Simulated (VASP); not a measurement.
# Na2Sc: structure and properties in VASP, part 3 of 4

Aim: relax Na2Sc, then compute properties on the relaxed cell. The cell is invented: other elements were put on sites of a known structure type. It may not be a known or stable phase.

VASP 6.6.1; vdW-DF-cx; plane waves and PAW (Na_pv, Sc_sv); invented cell.

Still holding for the runs below: This run has no spin polarisation. Its electron count is odd, so without a moment it is a metal by construction. The k-mesh is coarse for a metal.

So far. Step 4 (Full relaxation (vdW-DF-cx)): It ends with a largest force of 0.001 eV/Å and a pressure of 0.01 GPa. Step 5 (Single point with fields (vdW-DF-cx)): In this run the pressure is 0.05 GPa, small enough to go on.

## Step 6: Band structure (vdW-DF-cx)

The mesh alone shows little of the dispersion and can miss band extrema, so KPOINTS_OPT adds a path through the symmetry points after the self-consistent cycle.

INCAR

```
SYSTEM = Na2Sc
PREC = Accurate
ENCUT = 400
EDIFF = 1E-06
NELM = 100
ISMEAR = -1
SIGMA = 0.05
LREAL = .FALSE.
ALGO = Normal
GGA = CX
AGGAC = 0
LUSE_VDW = .TRUE.
LASPH = .TRUE.
NBANDS = 25
LORBIT = 11
LWAVE = .FALSE.
LCHARG = .FALSE.
```

POSCAR

```
Na2Sc
1.0
    5.6894737600      0.0000000000      0.0000000000
   -2.8447368800      4.9272288100      0.0000000000
    0.0000000000      0.0000000000      3.2015676900
Na Sc
2 1
Direct
    0.3333333330      0.6666666670      0.5000000000
    0.6666666670      0.3333333330      0.5000000000
    0.0000000000      0.0000000000      0.0000000000
```

KPOINTS

```
Automatic mesh
0
Gamma
4 4 6
0 0 0
```

KPOINTS_OPT

```
Line mode
16
Line-mode
Reciprocal
  0.00000000   0.00000000   0.00000000 GAMMA
  0.50000000   0.00000000   0.00000000 M

  0.50000000   0.00000000   0.00000000 M
  0.33333333   0.33333333   0.00000000 K

  0.33333333   0.33333333   0.00000000 K
  0.00000000   0.00000000   0.00000000 GAMMA

  0.00000000   0.00000000   0.00000000 GAMMA
  0.00000000   0.00000000   0.50000000 A

  0.00000000   0.00000000   0.50000000 A
  0.50000000   0.00000000   0.50000000 L

  0.50000000   0.00000000   0.50000000 L
  0.33333333   0.33333333   0.50000000 H

  0.33333333   0.33333333   0.50000000 H
  0.00000000   0.00000000   0.50000000 A

  0.50000000   0.00000000   0.50000000 L
  0.50000000   0.00000000   0.00000000 M

  0.33333333   0.33333333   0.00000000 K
  0.33333333   0.33333333   0.50000000 H
```

Potentials, in the order of the species: Na_pv and Sc_sv (PBE family, release 64).

The run is started by

```
> mpirun -np 1 vasp_std
```

The program printed:

```text
[... set-up lines as in an earlier step ...]
 entering main loop
       N       E                     dE             d eps       ncg     rms          rms(c)
DAV:   1     0.228913612996E+03    0.22891E+03   -0.10461E+04   808   0.840E+02
DAV:   2     0.937402241409E+01   -0.21954E+03   -0.21487E+03   800   0.319E+02
DAV:   3    -0.133275836965E+01   -0.10707E+02   -0.10612E+02  1023   0.834E+01
DAV:   4    -0.162144281627E+01   -0.28868E+00   -0.28850E+00   928   0.155E+01
DAV:   5    -0.163445538355E+01   -0.13013E-01   -0.13012E-01  1208   0.342E+00    0.497E+00
DAV:   6    -0.742416667410E+00    0.89204E+00   -0.36606E+00  1105   0.105E+01    0.198E+00
DAV:   7    -0.636098455168E+00    0.10632E+00   -0.39271E-01  1241   0.355E+00    0.868E-01
DAV:   8    -0.613038826298E+00    0.23060E-01   -0.99658E-02  1110   0.201E+00    0.384E-01
DAV:   9    -0.611398155232E+00    0.16407E-02   -0.11792E-02  1228   0.924E-01    0.136E-01
DAV:  10    -0.611464462378E+00   -0.66307E-04   -0.11076E-03  1220   0.240E-01    0.247E-02
DAV:  11    -0.611484921272E+00   -0.20459E-04   -0.58296E-05   924   0.370E-02    0.892E-03
DAV:  12    -0.611484942782E+00   -0.21510E-07   -0.80416E-06  1189   0.246E-02
   1 F= -.61148494E+00 E0= -.59460512E+00  d E =-.337597E-01
 Start KPOINTS_OPT (optional k-point list driver)
k-point batch [1-16\144]
       N       E                     dE             ncg
DAV:   1    -0.492310107272E+04   -0.78191E+04      800
DAV:   2    -0.842947780510E+04   -0.35064E+04      808
DAV:   3    -0.859328195731E+04   -0.16380E+03     1017
DAV:   4    -0.859734447446E+04   -0.40625E+01      896
DAV:   5    -0.859752649290E+04   -0.18202E+00     1127
DAV:   6    -0.859753276255E+04   -0.62696E-02      976
DAV:   7    -0.859753288042E+04   -0.11788E-03     1200
DAV:   8    -0.859753288159E+04   -0.11659E-05      700
DAV:   9    -0.859753288171E+04   -0.12187E-06      655
[...]
k-point batch [129-144\144]
       N       E                     dE             ncg
DAV:   1    -0.498621141018E+04   -0.14756E+05      808
DAV:   2    -0.836782971779E+04   -0.33816E+04      800
DAV:   3    -0.853289646195E+04   -0.16507E+03      963
DAV:   4    -0.853713341439E+04   -0.42370E+01      950
DAV:   5    -0.853732297018E+04   -0.18956E+00     1080
DAV:   6    -0.853732912728E+04   -0.61571E-02     1030
DAV:   7    -0.853732927293E+04   -0.14565E-03     1119
DAV:   8    -0.853732927617E+04   -0.32362E-05      750
DAV:   9    -0.853732927629E+04   -0.12791E-06      589
```

Run time: 5.7 min. Hardware: 1 MPI rank of AMD EPYC 7R43, shared host; peak memory 0.37 GiB.

Parts of OUTCAR (step 6):

```text
   k-points           NKPTS =     16   k-points in BZ     NKDIM =     16   number of bands    NBANDS=     25

   NELECT =      25.0000    total number of electrons

 E-fermi :   1.4826

 k-point     1 :       0.0000    0.0000    0.0000
  band No.  band energies     occupation
    ...
     10     -22.7357      2.00000
     11      -2.6007      2.00000
     12       1.1819      1.99512
     13       1.5162      0.67625
     14       1.5162      0.67621
     15       3.0523      0.00000
     16       3.0523      0.00000
     17       3.6434      0.00000
     18       3.6434      0.00000
     19       5.2048      0.00000
    ...

Total vdW correction in eV:      5.7921136

  Total        0.0394742      0.0394742      0.0187212      0.0000000      0.0000000      0.0000000
  in kB        0.7046706      0.7046706      0.3341994      0.0000000      0.0000000      0.0000000
  external PRESSURE =       0.5811802 kB  Pullay stress =       0.0000000 kB

 POSITION                                       TOTAL-FORCE (eV/Angst)
 -----------------------------------------------------------------------------------
     -0.00000      3.28482      1.60078         0.000000      0.000000     -0.000000
      2.84474      1.64241      1.60078        -0.000000      0.000000      0.000000
      0.00000      0.00000      0.00000        -0.000000      0.000000      0.000000
 -----------------------------------------------------------------------------------
    total drift:                               -0.000000      0.000000      0.000000

  FREE ENERGIE OF THE ION-ELECTRON SYSTEM (eV)
  ---------------------------------------------------
  free  energy   TOTEN  =        -0.6114849428 eV

  energy  without entropy=       -0.5777252873  energy(sigma->0) =       -0.59460512

Total vdW correction in eV:      5.7920422

[... 7 parts as in an earlier step ...]

[... 9 further parts left out ...]
```

This step gave:

- bands: 25
- pressure: 0.05812 GPa

The electronic bands at the labelled points (eV, zero at the Fermi level; # counts the bands kept):

| point | #1 | #2 | #3 | #4 | #5 | #6 | #7 |
| --- | --- | --- | --- | --- | --- | --- | --- |
| Γ | -4.08 | -0.30 | 0.03 | 0.03 | 1.57 | 1.57 | 2.16 |
| 0.47 of the way | -3.74 | -0.77 | -0.30 | 0.14 | 0.87 | 1.24 | 2.15 |
| M | -2.84 | -2.12 | -0.49 | 0.39 | 0.59 | 0.78 | 2.14 |
| 0.53 of the way | -2.71 | -2.00 | -1.05 | 0.31 | 0.80 | 0.82 | 2.14 |
| K | -2.53 | -1.71 | -1.71 | 0.30 | 0.85 | 0.85 | 2.14 |
| 0.53 of the way | -3.63 | -0.79 | -0.60 | 0.19 | 0.78 | 1.19 | 2.15 |
| Γ | -4.08 | -0.30 | 0.03 | 0.03 | 1.57 | 1.57 | 2.16 |
| 0.53 of the way | -2.96 | 0.49 | 0.49 | 0.52 | 0.52 | 0.64 | 3.72 |
| A | -0.79 | -0.19 | 0.02 | 0.02 | 0.99 | 0.99 | 3.58 |
| 0.53 of the way | -0.43 | -0.37 | -0.03 | 0.52 | 0.91 | 1.14 | 2.63 |
| L | -0.50 | -0.07 | 0.25 | 0.85 | 1.10 | 1.23 | 1.30 |
| 0.53 of the way | -0.44 | -0.18 | 0.42 | 0.94 | 0.96 | 1.12 | 1.60 |
| H | -0.33 | -0.33 | 0.78 | 0.85 | 0.85 | 1.06 | 2.07 |
| 0.47 of the way | -0.43 | -0.23 | -0.08 | 0.64 | 0.88 | 1.20 | 2.47 |
| A | -0.79 | -0.19 | 0.02 | 0.02 | 0.99 | 0.99 | 3.58 |
| jump to L | -0.50 | -0.07 | 0.25 | 0.85 | 1.10 | 1.23 | 1.30 |
| 0.53 of the way | -1.93 | -1.52 | 0.19 | 0.25 | 0.99 | 1.00 | 1.51 |
| M | -2.84 | -2.12 | -0.49 | 0.39 | 0.59 | 0.78 | 2.14 |
| jump to K | -2.53 | -1.71 | -1.71 | 0.30 | 0.85 | 0.85 | 2.14 |
| 0.53 of the way | -1.29 | -0.99 | -0.99 | 0.84 | 0.84 | 1.00 | 1.78 |
| H | -0.33 | -0.33 | 0.78 | 0.85 | 0.85 | 1.06 | 2.07 |

Of the projections kept (Na, Sc), the largest for each band there; the rest of the weight can lie on other orbitals:

| point | #1 | #2 | #3 | #4 | #5 | #6 | #7 |
| --- | --- | --- | --- | --- | --- | --- | --- |
| Γ | Sc 0.61 | Sc 0.98 | Sc 0.94 | Sc 0.94 | Sc 0.82 | Sc 0.82 | Sc 1.00 |
| M | Sc 0.83 | Na 0.74 | Sc 0.91 | Sc 0.57 | Sc 0.99 | Sc 0.99 | Sc 1.00 |
| K | Sc 0.92 | Na 0.61 | Na 0.61 | Sc 0.98 | Sc 0.98 | Sc 0.98 | Sc 1.00 |
| Γ | Sc 0.61 | Sc 0.98 | Sc 0.94 | Sc 0.94 | Sc 0.82 | Sc 0.82 | Sc 1.00 |
| A | Sc 0.82 | Sc 0.51 | Sc 0.99 | Sc 0.99 | Sc 1.00 | Sc 1.00 | Sc 0.98 |
| L | Sc 0.92 | Sc 0.98 | Sc 0.95 | Sc 0.76 | Na 0.59 | Sc 1.00 | Sc 1.00 |

There is no gap at this level.

Of the bands kept, 2 cross the Fermi level on this path.

## Step 7: Total and projected DOS (vdW-DF-cx)

Here the states are counted by energy and projected on the atoms. The mesh is finer than in the run before.

Edit INCAR of step 6 so:

```diff
@@ -5,3 +5,3 @@
 NELM = 100
-ISMEAR = -1
+ISMEAR = -5
 SIGMA = 0.05
@@ -17 +17,2 @@
 LCHARG = .FALSE.
+NEDOS = 2001
```

POSCAR is that of step 6.

KPOINTS

```
Automatic mesh
0
Gamma
6 6 9
0 0 0
```

The run is started by

```
> mpirun -np 1 vasp_std
```

The program printed:

```text
[... set-up lines as in an earlier step ...]
 entering main loop
       N       E                     dE             d eps       ncg     rms          rms(c)
DAV:   1     0.225393314929E+03    0.22539E+03   -0.10397E+04  1750   0.848E+02
DAV:   2     0.933152085792E+01   -0.21606E+03   -0.21201E+03  1750   0.317E+02
DAV:   3    -0.135392649624E+01   -0.10685E+02   -0.10602E+02  2202   0.838E+01
DAV:   4    -0.164241653322E+01   -0.28849E+00   -0.28847E+00  2139   0.155E+01
DAV:   5    -0.165542458097E+01   -0.13008E-01   -0.13009E-01  2498   0.347E+00    0.496E+00
DAV:   6    -0.706610407380E+00    0.94881E+00   -0.37981E+00  2406   0.105E+01    0.198E+00
DAV:   7    -0.613976671893E+00    0.92634E-01   -0.48690E-01  2709   0.356E+00    0.885E-01
DAV:   8    -0.598931909987E+00    0.15045E-01   -0.13754E-01  2412   0.239E+00    0.644E-01
DAV:   9    -0.592074734232E+00    0.68572E-02   -0.76187E-02  2394   0.166E+00    0.358E-01
DAV:  10    -0.590327893807E+00    0.17468E-02   -0.18205E-02  2381   0.653E-01    0.602E-02
DAV:  11    -0.590411084193E+00   -0.83190E-04   -0.28959E-04  2231   0.855E-02    0.590E-02
DAV:  12    -0.590326444009E+00    0.84640E-04   -0.17110E-04  2410   0.569E-02    0.173E-02
DAV:  13    -0.590328378434E+00   -0.19344E-05   -0.71105E-06  1644   0.137E-02    0.162E-02
DAV:  14    -0.590312963297E+00    0.15415E-04   -0.16383E-05  2369   0.233E-02    0.198E-03
DAV:  15    -0.590312559792E+00    0.40350E-06   -0.78918E-07  1229   0.407E-03
   1 F= -.59031256E+00 E0= -.59031256E+00  d E =0.000000E+00
 -----------------------------------------------------------------------------
|                                                                             |
|           W    W    AA    RRRRR   N    N  II  N    N   GGGG   !!!           |
|           W    W   A  A   R    R  NN   N  II  NN   N  G    G  !!!           |
|           W    W  A    A  R    R  N N  N  II  N N  N  G       !!!           |
|           W WW W  AAAAAA  RRRRR   N  N N  II  N  N N  G  GGG   !            |
|           WW  WW  A    A  R   R   N   NN  II  N   NN  G    G                |
|           W    W  A    A  R    R  N    N  II  N    N   GGGG   !!!           |
|                                                                             |
|     Tetrahedron method does not include variations of the Fermi             |
|     occupations, so forces and stress will be inaccurate. We suggest        |
|     using a different smearing scheme ISMEAR = 1 or 2 for metals in         |
|     relaxations.                                                            |
|                                                                             |
 -----------------------------------------------------------------------------
```

The job ended after 3.6 min (1 MPI rank; peak memory 0.39 GiB).

Parts of OUTCAR (step 7):

```text
   k-points           NKPTS =     35   k-points in BZ     NKDIM =     35   number of bands    NBANDS=     25

   NELECT =      25.0000    total number of electrons

 E-fermi :   1.4407

 k-point     1 :       0.0000    0.0000    0.0000
  band No.  band energies     occupation
    ...
      9     -22.7226      2.00000
     10     -22.7226      2.00000
     11      -2.6059      2.00000
     12       1.1477      2.00000
     13       1.5048      0.86225
     14       1.5048      0.00000
     15       3.0450      0.00000
     16       3.0450      0.00000
     17       3.6156      0.00000
     18       3.6156      0.00000
    ...

Total vdW correction in eV:      5.7905712

  Total        0.0890774      0.0890774     -0.1800872      0.0000000      0.0000000      0.0000000
  in kB        1.5901596      1.5901596     -3.2148148      0.0000000      0.0000000      0.0000000
  external PRESSURE =      -0.0114985 kB  Pullay stress =       0.0000000 kB

 POSITION                                       TOTAL-FORCE (eV/Angst)
 -----------------------------------------------------------------------------------
     -0.00000      3.28482      1.60078        -0.000000      0.000000      0.000000
      2.84474      1.64241      1.60078         0.000000      0.000000      0.000000
      0.00000      0.00000      0.00000         0.000000      0.000000      0.000000
 -----------------------------------------------------------------------------------
    total drift:                               -0.000000      0.000000      0.000000

  FREE ENERGIE OF THE ION-ELECTRON SYSTEM (eV)
  ---------------------------------------------------
  free  energy   TOTEN  =        -0.5903125598 eV

  energy  without entropy=       -0.5903125598  energy(sigma->0) =       -0.59031256

Total vdW correction in eV:      5.7905622

[... 6 parts as in an earlier step ...]

[... 10 further parts left out ...]
```

The DOS at the Fermi level is high for the number of transition-metal atoms. It is one value on this mesh and may be a narrow spike; if it stands, a magnetic instability is possible, which a run without spin can't show. With tetrahedra the forces and stress of a metal are not exact derivatives of the energy.

Numbers from this step:

```yaml
scf_cycles: 15
irreducible_k_points: 35
free_energy_toten: -0.5903 eV
fermi_energy: 1.441 eV
pressure: -0.001150 GPa
dos_at_the_fermi_level: 6.214 states/eV/cell
```

The density of states has structure finer than the step of the table below, so its rows give means over 0.5 eV, whole bins alone (the curve runs from -12.0 to 4.16 eV). Peaks (eV: height): total 0.01: 6.76, 0.36: 4.86, 0.92: 17.4, 2.17: 8.24; Sc d 0.01: 3.14, 0.92: 10.4, 2.17: 6.45.

States under -12.0 eV and over 4.2 eV are left out. Density of states against energy, zero at the Fermi level; means over each step; values in states/eV/cell:

| energy (eV) | total | Sc d |
| --- | --- | --- |
| -4.5 | 0 | 0 |
| -4.0 | 0.0797 | 1.8e-4 |
| -3.5 | 0.401 | 0.00186 |
| -3.0 | 0.725 | 0.00856 |
| -2.5 | 0.731 | 0.0116 |
| -2.0 | 0.605 | 0.0161 |
| -1.5 | 1.23 | 0.0787 |
| -1.0 | 1.70 | 0.251 |
| -0.5 | 2.58 | 0.771 |
| 0.0 | 4.02 | 1.75 |
| 0.5 | 3.63 | 1.81 |
| 1.0 | 8.01 | 4.68 |
| 1.5 | 1.39 | 0.792 |
| 2.0 | 3.51 | 2.50 |
| 2.5 | 1.78 | 0.919 |
| 3.0 | 0.986 | 0.332 |
| 3.5 | 0.987 | 0.299 |

The finer mesh and the other smearing move the Fermi level by -0.04 eV from the 4×4×6 run, a small shift, which tests the Fermi level alone.

## Step 8: Core levels (vdW-DF-cx)

Core levels shift with the potential at each site, so they tell like atoms on unlike sites apart.

INCAR

```
SYSTEM = Na2Sc
PREC = Accurate
ENCUT = 400
EDIFF = 1E-06
NELM = 100
ISMEAR = -1
SIGMA = 0.05
LREAL = .FALSE.
ALGO = Normal
GGA = CX
AGGAC = 0
LUSE_VDW = .TRUE.
LASPH = .TRUE.
NBANDS = 18
LORBIT = 11
LWAVE = .FALSE.
LCHARG = .FALSE.
ICORELEVEL = 1
```

POSCAR is that of step 7.

KPOINTS

```
Automatic mesh
0
Gamma
4 4 6
0 0 0
```

The run is started by

```
> mpirun -np 1 vasp_std
```

The program printed:

```text
[... set-up lines as in an earlier step ...]
 entering main loop
       N       E                     dE             d eps       ncg     rms          rms(c)
[... 12 cycles as in an earlier step ...]
   1 F= -.61148474E+00 E0= -.59460766E+00  d E =-.337542E-01
```

Elapsed: 1.7 min, on 1 MPI rank; peak memory 0.38 GiB.

Parts of OUTCAR (step 8):

```text
   NELECT =      25.0000    total number of electrons

 the core state eigenenergies are
   1-  1s  -1027.3588  2s    -50.5867
   2-  1s  -1027.3588  2s    -50.5867
   3-  1s  -4390.7239  2s   -467.9737  2p   -381.9014

 E-fermi :   1.4830

Total vdW correction in eV:      5.7920425

Total vdW correction in eV:      5.7920320

[... 19 parts as in an earlier step ...]

[... 2 further parts left out ...]
```

These are scalar-relativistic Kohn-Sham levels of the ground state, with no core hole, so they are not binding energies.

This step gave:

```
SCF cycles           : 12
bands                : 18
irreducible k-points : 16
free energy (TOTEN)  : -0.6115 eV
Fermi energy         : 1.483 eV
pressure             : 0.05243 GPa
```

Kohn-Sham core levels. Core levels, by row:

| atom | shell | level below the Fermi level (eV) |
| --- | --- | --- |
| Na1 | 1s | 1029 |
| Na1 | 2s | 52.07 |
| Na2 | 1s | 1029 |
| Na2 | 2s | 52.07 |
| Sc3 | 1s | 4392 |
| Sc3 | 2s | 469.5 |
| Sc3 | 2p | 383.4 |

Atoms of one element give levels within 0.1 eV of each other.

[end of part 3 of 4]

[Lines on the potential files, build, host, timing and source positions are cut from VASP's logs without a mark.]

[Logs are printed without paths, hosts, clocks, repeated set-up lines and the standing remarks that a program may print on its own settings, such as how far it seeks lower states.]

[Hosts, paths, dates, database ids (printed as entryN), source tags and the programs' standing remarks are cut or masked in the printed files.]

[A measured line is paired with the nearest computed mode of its activity, which favours agreement.]

[In band tables of VASP the shares of atoms and orbitals are scaled to a sum of 1 inside the atoms' spheres.]
